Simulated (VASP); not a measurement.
# TlCNO (Ima2) in VASP: single point with PBEsol

Aim: the single point of TlCNO with PBEsol.

Everything below comes from runs of VASP 6.6.1. Logs are shortened: lines on timing, memory, paths and dates and some standing lists are left out, and cuts for length are marked.

## 1. Starting point

Symmetry: Ima2, No. 46, orthorhombic system. Conventional cell: a = 7.403 Å, b = 6.333 Å, c = 6.343 Å, α = 90.00°, β = 90.00°, γ = 90.00°. Tl (site symmetry 2) is surrounded by 4 N at 3.04 to 3.10 Å and 4 O at 3.07 to 3.12 Å. C (site symmetry m) is surrounded by 1 N at 1.20 Å and 1 O at 1.23 Å. N (site symmetry m) is surrounded by 1 C at 1.20 Å. O (site symmetry m) is surrounded by 1 C at 1.23 Å.

The cell comes from a database or a generator and needn't be the stable form of this composition.

## 2. Single point, PBEsol

INCAR

```
  PREC = Accurate
  ENCUT = 520
  EDIFF = 1E-7
  ISMEAR = 0
  SIGMA = 0.1
  LREAL = F
  LASPH = T
  NELM = 100
  ALGO = Fast
  ISIF = 2
  LWAVE = F
  LCHARG = F
  GGA = PS
  NBANDS = 38
```

KPOINTS

```
Automatic mesh
0
Gamma
  4 4 4
```

POSCAR

```
TlCNO
1.0
   -3.7013440000      3.1666290000      3.1716300000
    3.7013440000     -3.1666290000      3.1716300000
    3.7013440000      3.1666290000     -3.1716300000
Tl C N O
2 2 2 2
Direct
    0.2438670000      0.2438670000      0.0000000000
    0.2438670000      0.7438670000      0.5000000000
    0.7498450000      0.0023050000      0.2475400000
    0.7547650000      0.5023050000      0.7524600000
    0.7524950000      0.1377900000      0.1147050000
    0.0230850000      0.6377900000      0.8852950000
    0.7512400000      0.8660380000      0.3852020000
    0.4808360000      0.3660380000      0.6147980000
```

Potentials or basis: VASP PAW PBE potentials, release 64 (Tl_d, C, N, O).

Run with:

```bash
cat potpaw_PBE.64/Tl_d/POTCAR potpaw_PBE.64/C/POTCAR potpaw_PBE.64/N/POTCAR potpaw_PBE.64/O/POTCAR > POTCAR
mpirun -np 1 vasp_std > vasp.out
```

OUTCAR:

```text
PREC = Accurate
   ENCUT = 520
   EDIFF = 1E-7
   ISMEAR = 0
   LREAL = F
   LASPH = T
   NELM = 100
   ISIF = 2
   GGA = PS

 ion  position               nearest neighbor table
   1  0.244  0.244  0.000-   2 3.70   2 3.70
   2  0.244  0.744  0.500-   1 3.70   1 3.70
   3  0.750  0.002  0.248-   5 1.20   7 1.23
   4  0.755  0.502  0.752-   6 1.20   8 1.23
   5  0.752  0.138  0.115-   3 1.20
   6  0.023  0.638  0.885-   4 1.20
   7  0.751  0.866  0.385-   3 1.23
   8  0.481  0.366  0.615-   4 1.23

  LATTYP: Found a body centered orthorhombic cell.
 ALAT       =     6.3332580000
 B/A-ratio  =     1.0015792819
 C/A-ratio  =     1.1688593770

  Lattice vectors:

 A1 = (  -3.7013440000,  -3.1666290000,  -3.1716300000)
 A2 = (  -3.7013440000,   3.1666290000,   3.1716300000)
 A3 = (   3.7013440000,   3.1666290000,  -3.1716300000)

Analysis of symmetry for initial positions (statically):
=====================================================================
 Subroutine PRICEL returns:
 Original cell was already a primitive cell.

 Routine SETGRP: Setting up the symmetry group for a
 body centered orthorhombic supercell.

 Subroutine GETGRP returns: Found  4 space group operations
 (whereof  2 operations were pure point group operations)
 out of a pool of  8 trial point group operations.

The static configuration has the point symmetry C_2 .
 The point group associated with its full space group is C_2v.

Analysis of symmetry for dynamics (positions and initial velocities):
=====================================================================
 Subroutine PRICEL returns:
 Original cell was already a primitive cell.

 Routine SETGRP: Setting up the symmetry group for a
 body centered orthorhombic supercell.

 Subroutine GETGRP returns: Found  4 space group operations
 (whereof  2 operations were pure point group operations)
 out of a pool of  8 trial point group operations.

The dynamic configuration has the point symmetry C_2 .
 The point group associated with its full space group is C_2v.

 Subroutine INISYM returns: Found  4 space group operations
 (whereof  2 operations are pure point group operations),
 and found     1 'primitive' translations

----------------------------------------------------------------------------------------

                                     Primitive cell

  volume of cell :     148.6960

  direct lattice vectors                    reciprocal lattice vectors
    -3.701344000  3.166629000  3.171630000     0.000000000  0.157896615  0.157647645
     3.701344000 -3.166629000  3.171630000     0.135086066  0.000000000  0.157647645
     3.701344000  3.166629000 -3.171630000     0.135086066  0.157896615  0.000000000

  length of vectors
     5.812634815  5.812634815  5.812634815     0.223123555  0.207607864  0.207796983

  position of ions in fractional coordinates (direct lattice)
     0.243867000  0.243867000  0.000000000
     0.243867000  0.743867000  0.500000000
     0.749845000  0.002305000  0.247540000
     0.754765000  0.502305000  0.752460000
     0.752495000  0.137790000  0.114705000
     0.023085000  0.637790000  0.885295000
     0.751240000  0.866038000  0.385202000
     0.480836000  0.366038000  0.614798000

  ion indices of the primitive-cell ions
   primitive index   ion index
                 1           1
                 2           2
                 3           3
                 4           4
                 5           5
                 6           6
                 7           7
                 8           8

----------------------------------------------------------------------------------------

 KPOINTS: Automatic mesh

Automatic generation of k-mesh.
 Grid dimensions read from file:
 generate k-points for:    4    4    4

 Generating k-lattice:

  Cartesian coordinates                     Fractional coordinates (reciprocal lattice)
     0.000000000  0.039474154  0.039411911     0.250000000  0.000000000  0.000000000
     0.033771517  0.000000000  0.039411911     0.000000000  0.250000000  0.000000000
     0.033771517  0.039474154  0.000000000     0.000000000  0.000000000  0.250000000

  Length of vectors
     0.055780889  0.051901966  0.051949246

  Shift w.r.t. Gamma in fractional coordinates (k-lattice)
     0.000000000  0.000000000  0.000000000

 Subroutine IBZKPT returns following result:
 ===========================================

 Found     18 irreducible k-points:

 Following reciprocal coordinates:
            Coordinates               Weight
  0.000000  0.000000  0.000000      1.000000
  0.250000  0.000000  0.000000      4.000000
  0.500000  0.000000  0.000000      2.000000
  0.000000  0.250000  0.000000      4.000000
  0.250000  0.250000  0.000000      8.000000
  0.500000  0.250000 -0.000000      8.000000
[... 10 lines left out ...]
 -0.250000 -0.250000  0.250000      2.000000
  0.500000  0.500000  0.500000      1.000000
   k-points           NKPTS =     18   k-points in BZ     NKDIM =     18   number of bands    NBANDS=     38
   number of dos      NEDOS =    301   number of ions     NIONS =      8
   total plane-waves  NPLWV = 110592
   dimension x,y,z NGX =    48 NGY =   48 NGZ =   48
   dimension x,y,z NGXF=    96 NGYF=   96 NGZF=   96
   ions per type =               2   2   2   2
   NGX,Y,Z   is equivalent  to a cutoff of  13.73, 13.73, 13.73 a.u.
   NGXF,Y,Z  is equivalent  to a cutoff of  27.46, 27.46, 27.46 a.u.
 SYSTEM =  unknown system
   PREC   = accura    normal or accurate (medium, high low for compatibility)
   ISTART =      0    job   : 0-new  1-cont  2-samecut
   ICHARG =      2    charge: 1-file 2-atom 10-const
   ISPIN  =      1    spin polarized calculation?
   LNONCOLLINEAR =      F non collinear calculations
   LSORBIT =      F    spin-orbit coupling
   LASPH  =      T    aspherical Exc in radial PAW
   ENCUT  =  520.0 eV  38.22 Ry    6.18 a.u.  10.81 10.81 10.81*2*pi/ulx,y,z
   NELM   =    100;   NELMIN=  2; NELMDL= -5     # of ELM steps
   EDIFF  = 0.1E-06   stopping-criterion for ELM
   LREAL  =      F    real-space projection
   EDIFFG = 0.1E-05   stopping-criterion for IOM
   NSW    =      0    number of steps for IOM
   IBRION =     -1    ionic relax: 0-MD 1-quasi-New 2-CG
   NFREE  =      0    steps in history (QN), initial steepest desc. (CG)
   ISIF   =      2    stress and relaxation
   ISYM   =      2    0-nonsym 1-usesym 2-fastsym
   POTIM  = 0.5000    time-step for ionic-motion
   TEBEG  =    0.0;   TEEND  =   0.0 temperature during run
   PSTRESS=    0.0 pullay stress
   NELECT =      56.0000    total number of electrons
   NUPDOWN=      -1.0000    fix difference up-down
   EMIN   =  10.00;   EMAX   =-10.00  energy-range for DOS
   EFERMI =   0.00;   METHOD = LEGACY
   ISMEAR =     0;   SIGMA  =   0.10  broadening in eV -4-tet -1-fermi 0-gaus
   EFERMI_NEDOS =   21; number of points for ismear=-14 and -15
   IALGO  =     68    algorithm
   IMIX   =      4    mixing-type and parameters
     AMIX     =   0.40;   BMIX     =  1.00
     AMIX_MAG =   1.60;   BMIX_MAG =  1.00
  volume/ion in A,a.u.               =      18.59       125.43
  Fermi-wavevector in a.u.,A,eV,Ry     =   1.182237  2.234104 19.016642  1.397684
  Thomas-Fermi vector in A             =   2.318495
   LORBIT       =      0    0 simple, 1 ext, 2 COOP (PROOUT), +10 PAW based schemes
   GGA     = PS    functional components
   LHFCALC =     F    Hartree Fock is set to
   AEXX    =    0.0000 exact exchange contribution
   IVDW    =     0    specifies the selected vdW correction
   LEPSILON=     F    determine dielectric tensor
   LRPA    =     F    only Hartree local field effects (RPA)
 non-spin polarized calculation
 RMM-DIIS sequential band-by-band and
 Gauss-broadening in eV      SIGMA  =   0.10
  energy-cutoff  :      520.00
  volume of cell :      148.70
 maximum number of plane-waves:      4022
 NGX is ok and might be reduce to    48
   NGX = 21   NGY = 21   NGZ = 21

 number of electron      56.0000006 magnetization

 Free energy of the ion-electron system (eV)
  ---------------------------------------------------
  ext. energy  EPLUGINS =         0.00000000
  ---------------------------------------------------
  free energy    TOTEN  =       -55.45819953 eV

  energy without entropy =      -55.45819953  energy(sigma->0) =      -55.45819953

 E-fermi :   1.7135     XC(G=0):  -8.8994

 val. band max:        1.2849231654   @ k =   0.5000   0.5000   0.5000
 cond. band min:       3.7104279909   @ k =   0.5000   0.0000   0.0000
 fundamental gap:      2.4255048255
 Fermi energy:         1.7135088967

 k-point     1 :       0.0000    0.0000    0.0000
  band No.  band energies     occupation
      1     -20.0061      2.00000
      2     -19.9306      2.00000
      3     -15.2314      2.00000
      4     -15.1548      2.00000
      5      -8.7260      2.00000
      6      -8.6469      2.00000
[... 30 lines left out ...]
     37       8.5180      0.00000
     38       8.6301      0.00000

 k-point     2 :       0.2500    0.0000    0.0000
  band No.  band energies     occupation
      1     -19.9946      2.00000
      2     -19.9405      2.00000
      3     -15.2283      2.00000
      4     -15.1588      2.00000
      5      -8.7210      2.00000
      6      -8.6368      2.00000
[... 30 lines left out ...]
     37       8.6170      0.00000
     38       9.5697      0.00000

 k-point     3 :       0.5000    0.0000    0.0000
  band No.  band energies     occupation
      1     -19.9782      2.00000
      2     -19.9553      2.00000
      3     -15.2110      2.00000
      4     -15.1776      2.00000
      5      -8.7158      2.00000
      6      -8.6324      2.00000
[... 30 lines left out ...]
     37       8.6335      0.00000
[... 535 lines left out ...]
 k-point    17 :      -0.2500   -0.2500    0.2500
  band No.  band energies     occupation
      1     -19.9797      2.00000
      2     -19.9544      2.00000
      3     -15.2125      2.00000
      4     -15.1739      2.00000
      5      -8.7159      2.00000
      6      -8.6238      2.00000
[... 30 lines left out ...]
     37       8.3029      0.00000
     38      10.0024      0.00000

 k-point    18 :       0.5000    0.5000    0.5000
  band No.  band energies     occupation
      1     -19.9779      2.00000
      2     -19.9538      2.00000
      3     -15.1942      2.00000
      4     -15.1909      2.00000
      5      -8.7062      2.00000
      6      -8.6092      2.00000
[... 30 lines left out ...]
     37       7.8175      0.00000
     38       8.1540      0.00000

------------------------ aborting loop because EDIFF is reached ----------------------------------------

  FORCE on cell =-STRESS in cart. coord.  units (eV):
  Direction    XX          YY          ZZ          XY          YZ          ZX
  --------------------------------------------------------------------------------------
  -------------------------------------------------------------------------------------
  Total       -1.8421173     -1.8719730     -1.8739644      0.0000000      0.0000000      0.0000000
  in kB      -19.8485472    -20.1702374    -20.1916954      0.0000000      0.0000000      0.0000000
  external PRESSURE =     -20.0701600 kB  Pullay stress =       0.0000000 kB

 VOLUME and BASIS-vectors are now :
 -----------------------------------------------------------------------------
  energy-cutoff  :      520.00
  volume of cell :      148.70
      direct lattice vectors                 reciprocal lattice vectors
    -3.701344000  3.166629000  3.171630000     0.000000000  0.157896615  0.157647645
     3.701344000 -3.166629000  3.171630000     0.135086066  0.000000000  0.157647645
     3.701344000  3.166629000 -3.171630000     0.135086066  0.157896615  0.000000000

 POSITION                                       TOTAL-FORCE (eV/Angst)
 -----------------------------------------------------------------------------------
      0.00000      0.00000      1.54691        -0.000000     -0.000000     -0.149585
      3.70134      0.00000      1.54691         0.000000     -0.000000     -0.149585
     -1.85067      3.15105      1.60044        -0.000000      0.042864      0.065190
      1.85067      3.18221      1.60044        -0.000000     -0.042864      0.065190
     -1.85067      2.30977      2.45985        -0.000000      0.033358      0.002206
      5.55202      0.85686     -0.71178         0.000000     -0.033358      0.002206
      1.85067      0.85627      3.90769         0.000000     -0.096484      0.082188
      1.85067      2.31036      0.73606         0.000000      0.096484      0.082188
 -----------------------------------------------------------------------------------
    total drift:                               -0.000006     -0.000007     -0.001347

  FREE ENERGIE OF THE ION-ELECTRON SYSTEM (eV)
  ---------------------------------------------------
  free  energy   TOTEN  =       -55.4581995266 eV

  energy  without entropy=      -55.4581995266  energy(sigma->0) =      -55.45819953
```

It took 1.9 min on 1 thread of Intel Xeon Platinum 8488C (Sapphire Rapids), shared host; peak memory 0.38 GiB.

What came out:

```yaml
Free_energy: -55.4582 eV
Pressure: -2.0 GPa
Largest_force: 0.150 eV/Å
Band_gap_on_the_k_mesh: 2.43 eV, indirect (least direct gap 2.50 eV)
```

Forces on the atoms (eV/Å):
```
Tl   0.000  0.000 -0.150
Tl   0.000  0.000 -0.150
C    0.000  0.043  0.065
C    0.000 -0.043  0.065
N    0.000  0.033  0.002
N    0.000 -0.033  0.002
O    0.000 -0.096  0.082
O    0.000  0.096  0.082
```

Caveat: the standard files for N, O and F lose accuracy on very short bonds; the PAW data sets were made with another functional, which shifts forces and pressure a little; spin-orbit coupling is left out, which as a rule narrows the gap of such compounds by several tenths of an eV. A k mesh can miss the band edges.
